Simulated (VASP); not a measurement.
# RuW (P-6m2) in VASP: notebook

RuW is run at these levels: r2SCAN, PBEsol; tasks: single point.

Program: VASP 6.6.1. These are calculated values, not measurements. Logs are shortened: lines on timing, memory, paths and dates and some standing lists are left out, and cuts for length are marked.

## 1. The cell of the first run

The structure is hexagonal, space group P-6m2 (No. 187). Conventional cell: a = 2.792 Å, b = 2.792 Å, c = 4.502 Å, α = 90.00°, β = 90.00°, γ = 120.00°. Ru (site symmetry -6m2) has 6 W at 2.77 Å and 6 Ru at 2.79 Å within 3.6 Å. Within 3.6 Å of W (site symmetry -6m2) lie 6 Ru at 2.77 Å and 6 W at 2.79 Å.

## 2. Single point, r2SCAN (functional r2SCAN, strained)

POSCAR reads:

```
RuW
1.0
    2.7915715255      0.0000000000      0.0000000000
   -1.3957857627      2.4175718575      0.0000000000
    0.0000000000      0.0000000000      4.5021769875
Ru W
1 1
Direct
    0.0000000000      0.0000000000      0.5000000000
    0.6666666700      0.3333333300      0.0000000000
```

INCAR.step1 reads:

```
PREC = Accurate
ENCUT = 520
ISMEAR = 0
SIGMA = 0.1
LREAL = F
LASPH = T
NELM = 100
NBANDS = 21
GGA = PE
ALGO = Normal
EDIFF = 1E-4
LWAVE = T
LCHARG = F
```

INCAR.step2 reads:

```
PREC = Accurate
ENCUT = 520
EDIFF = 1E-6
ISMEAR = 0
SIGMA = 0.1
LREAL = F
LASPH = T
NELM = 100
ALGO = Normal
ISIF = 2
LWAVE = F
LCHARG = F
METAGGA = R2SCAN
LMIXTAU = T
NBANDS = 21
ISTART = 1
```

KPOINTS reads:

```
regular mesh
0
Gamma
  18 18 10
```

Potentials or basis: VASP PAW PBE potentials, release 64 (Ru_pv, W_sv).

The run is started by

```bash
cat potpaw_PBE.64/Ru_pv/POTCAR potpaw_PBE.64/W_sv/POTCAR > POTCAR
cp INCAR.step1 INCAR
mpirun -np 1 vasp_std > vasp.out
cp INCAR.step2 INCAR
mpirun -np 1 vasp_std > vasp.out
```

OUTCAR:

```text
PREC = Accurate
   ENCUT = 520
   EDIFF = 1E-6
   ISMEAR = 0
   LREAL = F
   LASPH = T
   NELM = 100
   ISIF = 2
   METAGGA = R2SCAN
   ISTART = 1

 ion  position               nearest neighbor table
   1  0.000  0.000  0.500-   2 2.77   2 2.77   2 2.77   2 2.77   2 2.77   2 2.77
   2  0.667  0.333  0.000-   1 2.77   1 2.77   1 2.77   1 2.77   1 2.77   1 2.77

  LATTYP: Found a hexagonal cell.
 ALAT       =     2.7915715255
 C/A-ratio  =     1.6127750790

  Lattice vectors:

 A1 = (   2.7915715255,   0.0000000000,   0.0000000000)
 A2 = (  -1.3957857627,   2.4175718575,   0.0000000000)
 A3 = (   0.0000000000,   0.0000000000,   4.5021769875)

Analysis of symmetry for initial positions (statically):
=====================================================================
 Subroutine PRICEL returns:
 Original cell was already a primitive cell.

 Routine SETGRP: Setting up the symmetry group for a
 hexagonal supercell.

 Subroutine GETGRP returns: Found 12 space group operations
 (whereof 12 operations were pure point group operations)
 out of a pool of 24 trial point group operations.

The static configuration has the point symmetry D_3h.

Analysis of symmetry for dynamics (positions and initial velocities):
=====================================================================
 Subroutine PRICEL returns:
 Original cell was already a primitive cell.

 Routine SETGRP: Setting up the symmetry group for a
 hexagonal supercell.

 Subroutine GETGRP returns: Found 12 space group operations
 (whereof 12 operations were pure point group operations)
 out of a pool of 24 trial point group operations.

The dynamic configuration has the point symmetry D_3h.

 Subroutine INISYM returns: Found 12 space group operations
 (whereof 12 operations are pure point group operations),
 and found     1 'primitive' translations

----------------------------------------------------------------------------------------

                                     Primitive cell

  volume of cell :      30.3844

  direct lattice vectors                    reciprocal lattice vectors
     2.791571526  0.000000000  0.000000000     0.358221164  0.206819085  0.000000000
    -1.395785763  2.417571858  0.000000000     0.000000000  0.413638170  0.000000000
     0.000000000  0.000000000  4.502176988     0.000000000  0.000000000  0.222114769

  length of vectors
     2.791571526  2.791571525  4.502176988     0.413638170  0.413638170  0.222114769

  position of ions in fractional coordinates (direct lattice)
     0.000000000  0.000000000  0.500000000
     0.666666670  0.333333330  0.000000000

  ion indices of the primitive-cell ions
   primitive index   ion index
                 1           1
                 2           2

----------------------------------------------------------------------------------------

 KPOINTS: regular mesh

Automatic generation of k-mesh.
 Grid dimensions read from file:
 generate k-points for:   18   18   10

 Generating k-lattice:

  Cartesian coordinates                     Fractional coordinates (reciprocal lattice)
     0.019901176  0.011489949  0.000000000     0.055555556 -0.000000000  0.000000000
     0.000000000  0.022979898  0.000000000     0.000000000  0.055555556  0.000000000
     0.000000000  0.000000000  0.022211477     0.000000000  0.000000000  0.100000000

  Length of vectors
     0.022979898  0.022979898  0.022211477

  Shift w.r.t. Gamma in fractional coordinates (k-lattice)
     0.000000000  0.000000000  0.000000000

 Subroutine IBZKPT returns following result:
 ===========================================

 Found    222 irreducible k-points:

 Following reciprocal coordinates:
            Coordinates               Weight
  0.000000  0.000000  0.000000      1.000000
  0.055556 -0.000000  0.000000      6.000000
  0.111111 -0.000000  0.000000      6.000000
  0.166667 -0.000000  0.000000      6.000000
  0.222222 -0.000000  0.000000      6.000000
  0.277778 -0.000000  0.000000      6.000000
[... 16 lines left out ...]
  0.333333  0.111111  0.000000     12.000000
  0.388889  0.111111  0.000000     12.000000
 [... further k-points ...]
   k-points           NKPTS =    222   k-points in BZ     NKDIM =    222   number of bands    NBANDS=     21
   number of dos      NEDOS =    301   number of ions     NIONS =      2
   total plane-waves  NPLWV =  20736
   dimension x,y,z NGX =    24 NGY =   24 NGZ =   36
   dimension x,y,z NGXF=    48 NGYF=   48 NGZF=   72
   ions per type =               1   1
   NGX,Y,Z   is equivalent  to a cutoff of  14.29, 14.29, 13.29 a.u.
   NGXF,Y,Z  is equivalent  to a cutoff of  28.59, 28.59, 26.59 a.u.
 SYSTEM =  unknown system
   PREC   = accura    normal or accurate (medium, high low for compatibility)
   ISTART =      1    job   : 0-new  1-cont  2-samecut
   ICHARG =      0    charge: 1-file 2-atom 10-const
   ISPIN  =      1    spin polarized calculation?
   LNONCOLLINEAR =      F non collinear calculations
[... 70 lines left out ...]
     21      21.7115      0.00000

 k-point     2 :       0.0556   -0.0000    0.0000
  band No.  band energies     occupation
      1     -64.6220      2.00000
      2     -32.8550      2.00000
      3     -32.5613      2.00000
      4     -32.5474      2.00000
      5     -28.2047      2.00000
      6     -27.6096      2.00000
[... 13 lines left out ...]
     20      20.0388      0.00000
     21      21.6955      0.00000

 k-point     3 :       0.1111   -0.0000    0.0000
  band No.  band energies     occupation
      1     -64.6129      2.00000
      2     -32.8429      2.00000
      3     -32.6138      2.00000
      4     -32.5599      2.00000
      5     -28.1968      2.00000
      6     -27.7143      2.00000
[... 13 lines left out ...]
     20      20.0388      0.00000
     21      21.6322      0.00000

 k-point     4 :       0.1667   -0.0000    0.0000
  band No.  band energies     occupation
      1     -64.5990      2.00000
      2     -32.8245      2.00000
      3     -32.6936      2.00000
      4     -32.5790      2.00000
      5     -28.1847      2.00000
      6     -27.8721      2.00000
[... 13 lines left out ...]
     20      20.0388      0.00000
     21      21.5007      0.00000

 k-point     5 :       0.2222   -0.0000    0.0000
  band No.  band energies     occupation
      1     -64.5820      2.00000
      2     -32.8017      2.00000
      3     -32.7907      2.00000
      4     -32.6024      2.00000
      5     -28.1697      2.00000
      6     -28.0616      2.00000
[... 13 lines left out ...]
     20      20.0388      0.00000
     21      21.3065      0.00000

 k-point     6 :       0.2778   -0.0000    0.0000
  band No.  band energies     occupation
      1     -64.5638      2.00000
      2     -32.8928      2.00000
      3     -32.7775      2.00000
      4     -32.6272      2.00000
      5     -28.2587      2.00000
      6     -28.1537      2.00000
[... 13 lines left out ...]
     20      20.0570      0.00000
     21      21.0873      0.00000

 k-point     7 :       0.3333   -0.0000    0.0000
  band No.  band energies     occupation
      1     -64.5466      2.00000
      2     -32.9879      2.00000
      3     -32.7546      2.00000
      4     -32.6504      2.00000
      5     -28.4398      2.00000
      6     -28.1385      2.00000
[... 13 lines left out ...]
     20      20.8863      0.00000
     21      21.2117      0.00000
[... 291 lines left out ...]
      1     -64.5753      2.00000
      2     -32.8153      2.00000
      3     -32.7929      2.00000
      4     -32.6249      2.00000
      5     -28.1638      2.00000
      6     -28.1086      2.00000
[... 13 lines left out ...]
     20      20.0388      0.00000
     21      21.2712      0.00000

 k-point    21 :       0.2222    0.1111    0.0000
  band No.  band energies     occupation
      1     -64.5582      2.00000
      2     -32.9035      2.00000
      3     -32.7701      2.00000
      4     -32.6561      2.00000
      5     -28.2781      2.00000
      6     -28.1487      2.00000
[... 13 lines left out ...]
     20      20.6222      0.00000
     21      21.1343      0.00000

 k-point    22 :       0.2778    0.1111    0.0000
  band No.  band energies     occupation
      1     -64.5420      2.00000
      2     -32.9855      2.00000
      3     -32.7486      2.00000
      4     -32.6853      2.00000
      5     -28.4341      2.00000
      6     -28.1343      2.00000
[... 13 lines left out ...]
     20      21.0830      0.00000
     21      21.8017      0.00000

 k-point    23 :       0.3333    0.1111    0.0000
  band No.  band energies     occupation
      1     -64.5288      2.00000
      2     -33.0519      2.00000
      3     -32.7311      2.00000
      4     -32.7092      2.00000
      5     -28.5592      2.00000
      6     -28.1225      2.00000
[... 13 lines left out ...]
     20      20.8633      0.00000
     21      21.9723      0.00000

 k-point    24 :       0.3889    0.1111    0.0000
  band No.  band energies     occupation
      1     -64.5202      2.00000
      2     -33.0950      2.00000
      3     -32.7247      2.00000
      4     -32.7197      2.00000
      5     -28.6400      2.00000
      6     -28.1148      2.00000
[... 13 lines left out ...]
     20      20.0408      0.00000
     21      22.1023      0.00000

 [... further k-points ...]
[... 5 lines left out ...]
  --------------------------------------------------------------------------------------
  -------------------------------------------------------------------------------------
  Total       -1.4769575     -1.4769575     -1.7760055     -0.0000000      0.0000000      0.0000000
  in kB      -77.8803433    -77.8803433    -93.6492242     -0.0000000      0.0000000      0.0000000
  external PRESSURE =     -83.1366369 kB  Pullay stress =       0.0000000 kB

 VOLUME and BASIS-vectors are now :
 -----------------------------------------------------------------------------
  energy-cutoff  :      520.00
  volume of cell :       30.38
      direct lattice vectors                 reciprocal lattice vectors
     2.791571526  0.000000000  0.000000000     0.358221164  0.206819085  0.000000000
    -1.395785763  2.417571858  0.000000000     0.000000000  0.413638170  0.000000000
     0.000000000  0.000000000  4.502176988     0.000000000  0.000000000  0.222114769

 POSITION                                       TOTAL-FORCE (eV/Angst)
 -----------------------------------------------------------------------------------
      0.00000      0.00000      2.25109        -0.000000      0.000000      0.000000
      1.39579      0.80586      0.00000         0.000000      0.000000      0.000000
 -----------------------------------------------------------------------------------
    total drift:                               -0.000014      0.000008      0.000000

  FREE ENERGIE OF THE ION-ELECTRON SYSTEM (eV)
  ---------------------------------------------------
  free  energy   TOTEN  =       -76.4971192363 eV

  energy  without entropy=      -76.4906148381  energy(sigma->0) =      -76.49386704
```

It took 5.2 min on 1 thread of AMD EPYC 9R45 (Zen 5), shared host; peak memory 0.24 GiB.

Results:

```
Free energy            : -76.4971 eV
Pressure               : -8.3 GPa
Band gap on the k mesh : zero (band 14 reaches 12.72 eV, above the bottom of band 15 at 9.77 eV)
```

Caveat: the cell differs from its parent crystal (functional r2SCAN, strained); the PAW data sets were made with another functional, which shifts forces and pressure a little; spin-orbit coupling is left out, which moves the levels of the heavy elements.

## 3. Single point, PBEsol (strained)

INCAR reads:

```
SYSTEM = RuW
PREC = Accurate ; ENCUT = 520
EDIFF = 1E-7 ; ISMEAR = 0
SIGMA = 0.1 ; LREAL = .False.
LASPH = .True. ; NELM = 100
ALGO = Normal ; ISIF = 2
LWAVE = .False. ; LCHARG = .False.
GGA = PS ; NBANDS = 21
```

KPOINTS reads:

```
Automatic mesh
0
Gamma
  18 18 10
  0 0 0
```

POSCAR reads:

```
RuW
1.0
    2.8224491093      0.0000000000      0.0000000000
   -1.4112245547      2.4443126295      0.0000000000
    0.0000000000      0.0000000000      4.4850419861
Ru W
1 1
Direct
    0.0000000000      0.0000000000      0.5000000000
    0.6666666700      0.3333333300      0.0000000000
```

Potentials or basis: VASP PAW PBE potentials, release 64 (Ru_pv, W_sv).

The run is started by

```bash
cat potpaw_PBE.64/Ru_pv/POTCAR potpaw_PBE.64/W_sv/POTCAR > POTCAR
mpirun -np 1 vasp_std > vasp.out
```

Run time: 74 s. Hardware: 1 thread of AMD EPYC 9R45 (Zen 5), shared host; peak memory 0.24 GiB.

It converged, with:

```
Free energy            : -23.6835 eV
Pressure               : -17.4 GPa
Band gap on the k mesh : zero (band 14 reaches 12.23 eV, above the bottom of band 15 at 9.48 eV)
```

Stress tensor (GPa, compression positive):
```
-18.24   0.00   0.00
  0.00 -18.24   0.00
  0.00   0.00 -15.60
```

Levels at points of the mesh, in eV from the Fermi level:
```csv
k point,band 11,band 12,band 13,band 14,band 15,band 16,band 17,band 18
"(0.00, 0.00, 0.00)",-1.75,-1.18,-0.40,-0.40,-0.05,-0.05,1.19,3.49
"(0.50, 0.00, 0.00)",-1.84,-1.37,-0.95,-0.26,1.57,3.95,4.51,5.47
"(0.00, 0.00, 0.50)",-1.95,-1.95,-1.31,-1.23,-1.23,1.45,1.45,3.38
"(0.50, 0.00, 0.50)",-3.23,-0.65,0.72,1.22,1.55,1.87,3.68,4.68
```

Caveat: the cell differs from its parent crystal (strained); the PAW data sets were made with another functional, which shifts forces and pressure a little; spin-orbit coupling is left out, which moves the levels of the heavy elements.

## 4. Single point, PBEsol (strained)

INCAR reads:

```
  PREC = Accurate
  ENCUT = 520
  EDIFF = 1E-6
  ISMEAR = 0
  SIGMA = 0.1
  LREAL = F
  LASPH = T
  NELM = 60
  ALGO = Normal
  ISIF = 2
  LWAVE = F
  LCHARG = F
  GGA = PS
  NBANDS = 21
```

KPOINTS reads:

```
regular mesh
0
Gamma
  18 18 10
```

POSCAR reads:

```
RuW
1.0
    2.6067763798      0.0000000000      0.0000000000
   -1.3033881899      2.2575345669      0.0000000000
    0.0000000000      0.0000000000      4.4718783783
Ru W
1 1
Direct
    0.0000000000      0.0000000000      0.5000000000
    0.6666666700      0.3333333300      0.0000000000
```

The run is started by

```bash
cat potpaw_PBE.64/Ru_pv/POTCAR potpaw_PBE.64/W_sv/POTCAR > POTCAR
mpirun -np 1 vasp_std > vasp.out
```

Run time: 80 s. Hardware: 1 thread of Intel Xeon Platinum 8375C at 2.90GHz (Ice Lake), shared host; peak memory 0.24 GiB.

Results (log left out):

- Free energy: -23.3124 eV
- Pressure: 42.6 GPa
- Band gap on the k mesh: zero (band 14 reaches 15.67 eV, above the bottom of band 15 at 12.20 eV)

Stress tensor (GPa, compression positive):
```
56.60  0.00  0.00
 0.00 56.60  0.00
 0.00  0.00 14.57
```

Levels at points of the mesh, in eV from the Fermi level:
| k point | band 12 | band 13 | band 14 | band 15 | band 16 | band 17 |
| --- | --- | --- | --- | --- | --- | --- |
| (0.00, 0.00, 0.00) | -2.19 | -0.22 | -0.22 | 0.07 | 0.07 | 0.79 |
| (0.50, 0.00, 0.00) | -1.77 | -1.27 | -0.63 | 2.53 | 4.54 | 6.07 |
| (0.00, 0.00, 0.50) | -2.32 | -2.28 | -1.14 | -1.14 | 1.55 | 1.55 |
| (0.50, 0.00, 0.50) | -0.54 | 0.98 | 1.94 | 2.18 | 2.66 | 4.52 |

Caveat: the cell differs from its parent crystal (strained); the PAW data sets were made with another functional, which shifts forces and pressure a little; spin-orbit coupling is left out, which moves the levels of the heavy elements.

## 5. Single point, PBEsol (strained)

INCAR reads:

```
ALGO = Normal
EDIFF = 1E-7
ENCUT = 520
GGA = PS
ISIF = 2
ISMEAR = 0
LASPH = T
LCHARG = F
LREAL = F
LWAVE = F
NBANDS = 21
NELM = 60
PREC = Accurate
SIGMA = 0.1
```

KPOINTS reads:

```
k-points
0
Gamma
  18 18 10
```

POSCAR reads:

```
RuW
1.0
    2.7039190294      0.0000000000      0.0000000000
   -1.3519595147      2.3416625692      0.0000000000
    0.0000000000      0.0000000000      4.2938796271
Ru W
1 1
Direct
    0.0000000000      0.0000000000      0.5000000000
    0.6666666700      0.3333333300      0.0000000000
```

The run is started by

```bash
cat potpaw_PBE.64/Ru_pv/POTCAR potpaw_PBE.64/W_sv/POTCAR > POTCAR
mpirun -np 1 vasp_std > vasp.out
```

It took 67 s on 1 thread of Intel Xeon Platinum 8375C at 2.90GHz (Ice Lake), shared host; peak memory 0.24 GiB.

The run converged. Its results:

| Item | Value |
| --- | --- |
| Free energy | -23.6375 eV |
| Pressure | 26.1 GPa |
| Band gap on the k mesh | zero (band 14 reaches 14.65 eV, above the bottom of band 15 at 11.23 eV) |

Stress tensor (GPa, compression positive):
```
24.01  0.00  0.00
 0.00 24.01  0.00
 0.00  0.00 30.18
```

Levels at points of the mesh, in eV from the Fermi level:
```
           k point  band 12  band 13  band 14  band 15  band 16  band 17
(0.00, 0.00, 0.00)    -1.47    -0.54    -0.54    -0.18    -0.18     1.56
(0.50, 0.00, 0.00)    -1.41    -1.13    -0.34     1.93     4.71     5.49
(0.00, 0.00, 0.50)    -2.40    -1.60    -1.57    -1.57     1.69     1.69
(0.50, 0.00, 0.50)    -0.83     0.86     1.38     1.99     2.20     4.31
```

Caveat: the cell differs from its parent crystal (strained); the PAW data sets were made with another functional, which shifts forces and pressure a little; spin-orbit coupling is left out, which moves the levels of the heavy elements.

## 6. The runs side by side

| level | cell | gap on the mesh (eV) | pressure (GPa) |
| --- | --- | --- | --- |
| r2SCAN | a = 2.792, b = 2.792, c = 4.502 Å, angles 90.0, 90.0, 120.0°, 2 atoms | none | -8.3 |
| PBEsol | a = 2.822, b = 2.822, c = 4.485 Å, angles 90.0, 90.0, 120.0°, 2 atoms | none | -17.4 |
| PBEsol | a = 2.607, b = 2.607, c = 4.472 Å, angles 90.0, 90.0, 120.0°, 2 atoms | none | 42.6 |
| PBEsol | a = 2.704, b = 2.704, c = 4.294 Å, angles 90.0, 90.0, 120.0°, 2 atoms | none | 26.1 |

Alike in all rows: task single point; potentials or basis VASP PAW PBE potentials, release 64 (Ru_pv, W_sv); no spin polarisation; k mesh 18 × 18 × 10; cutoff (eV) 520; smearing gaussian 0.1 eV.

Caveats: the PAW data sets were made with another functional, which shifts forces and pressure a little; spin-orbit coupling is left out, which moves the levels of the heavy elements.

Total energies depend on the potentials used, so only differences within one code and one set of settings carry meaning.
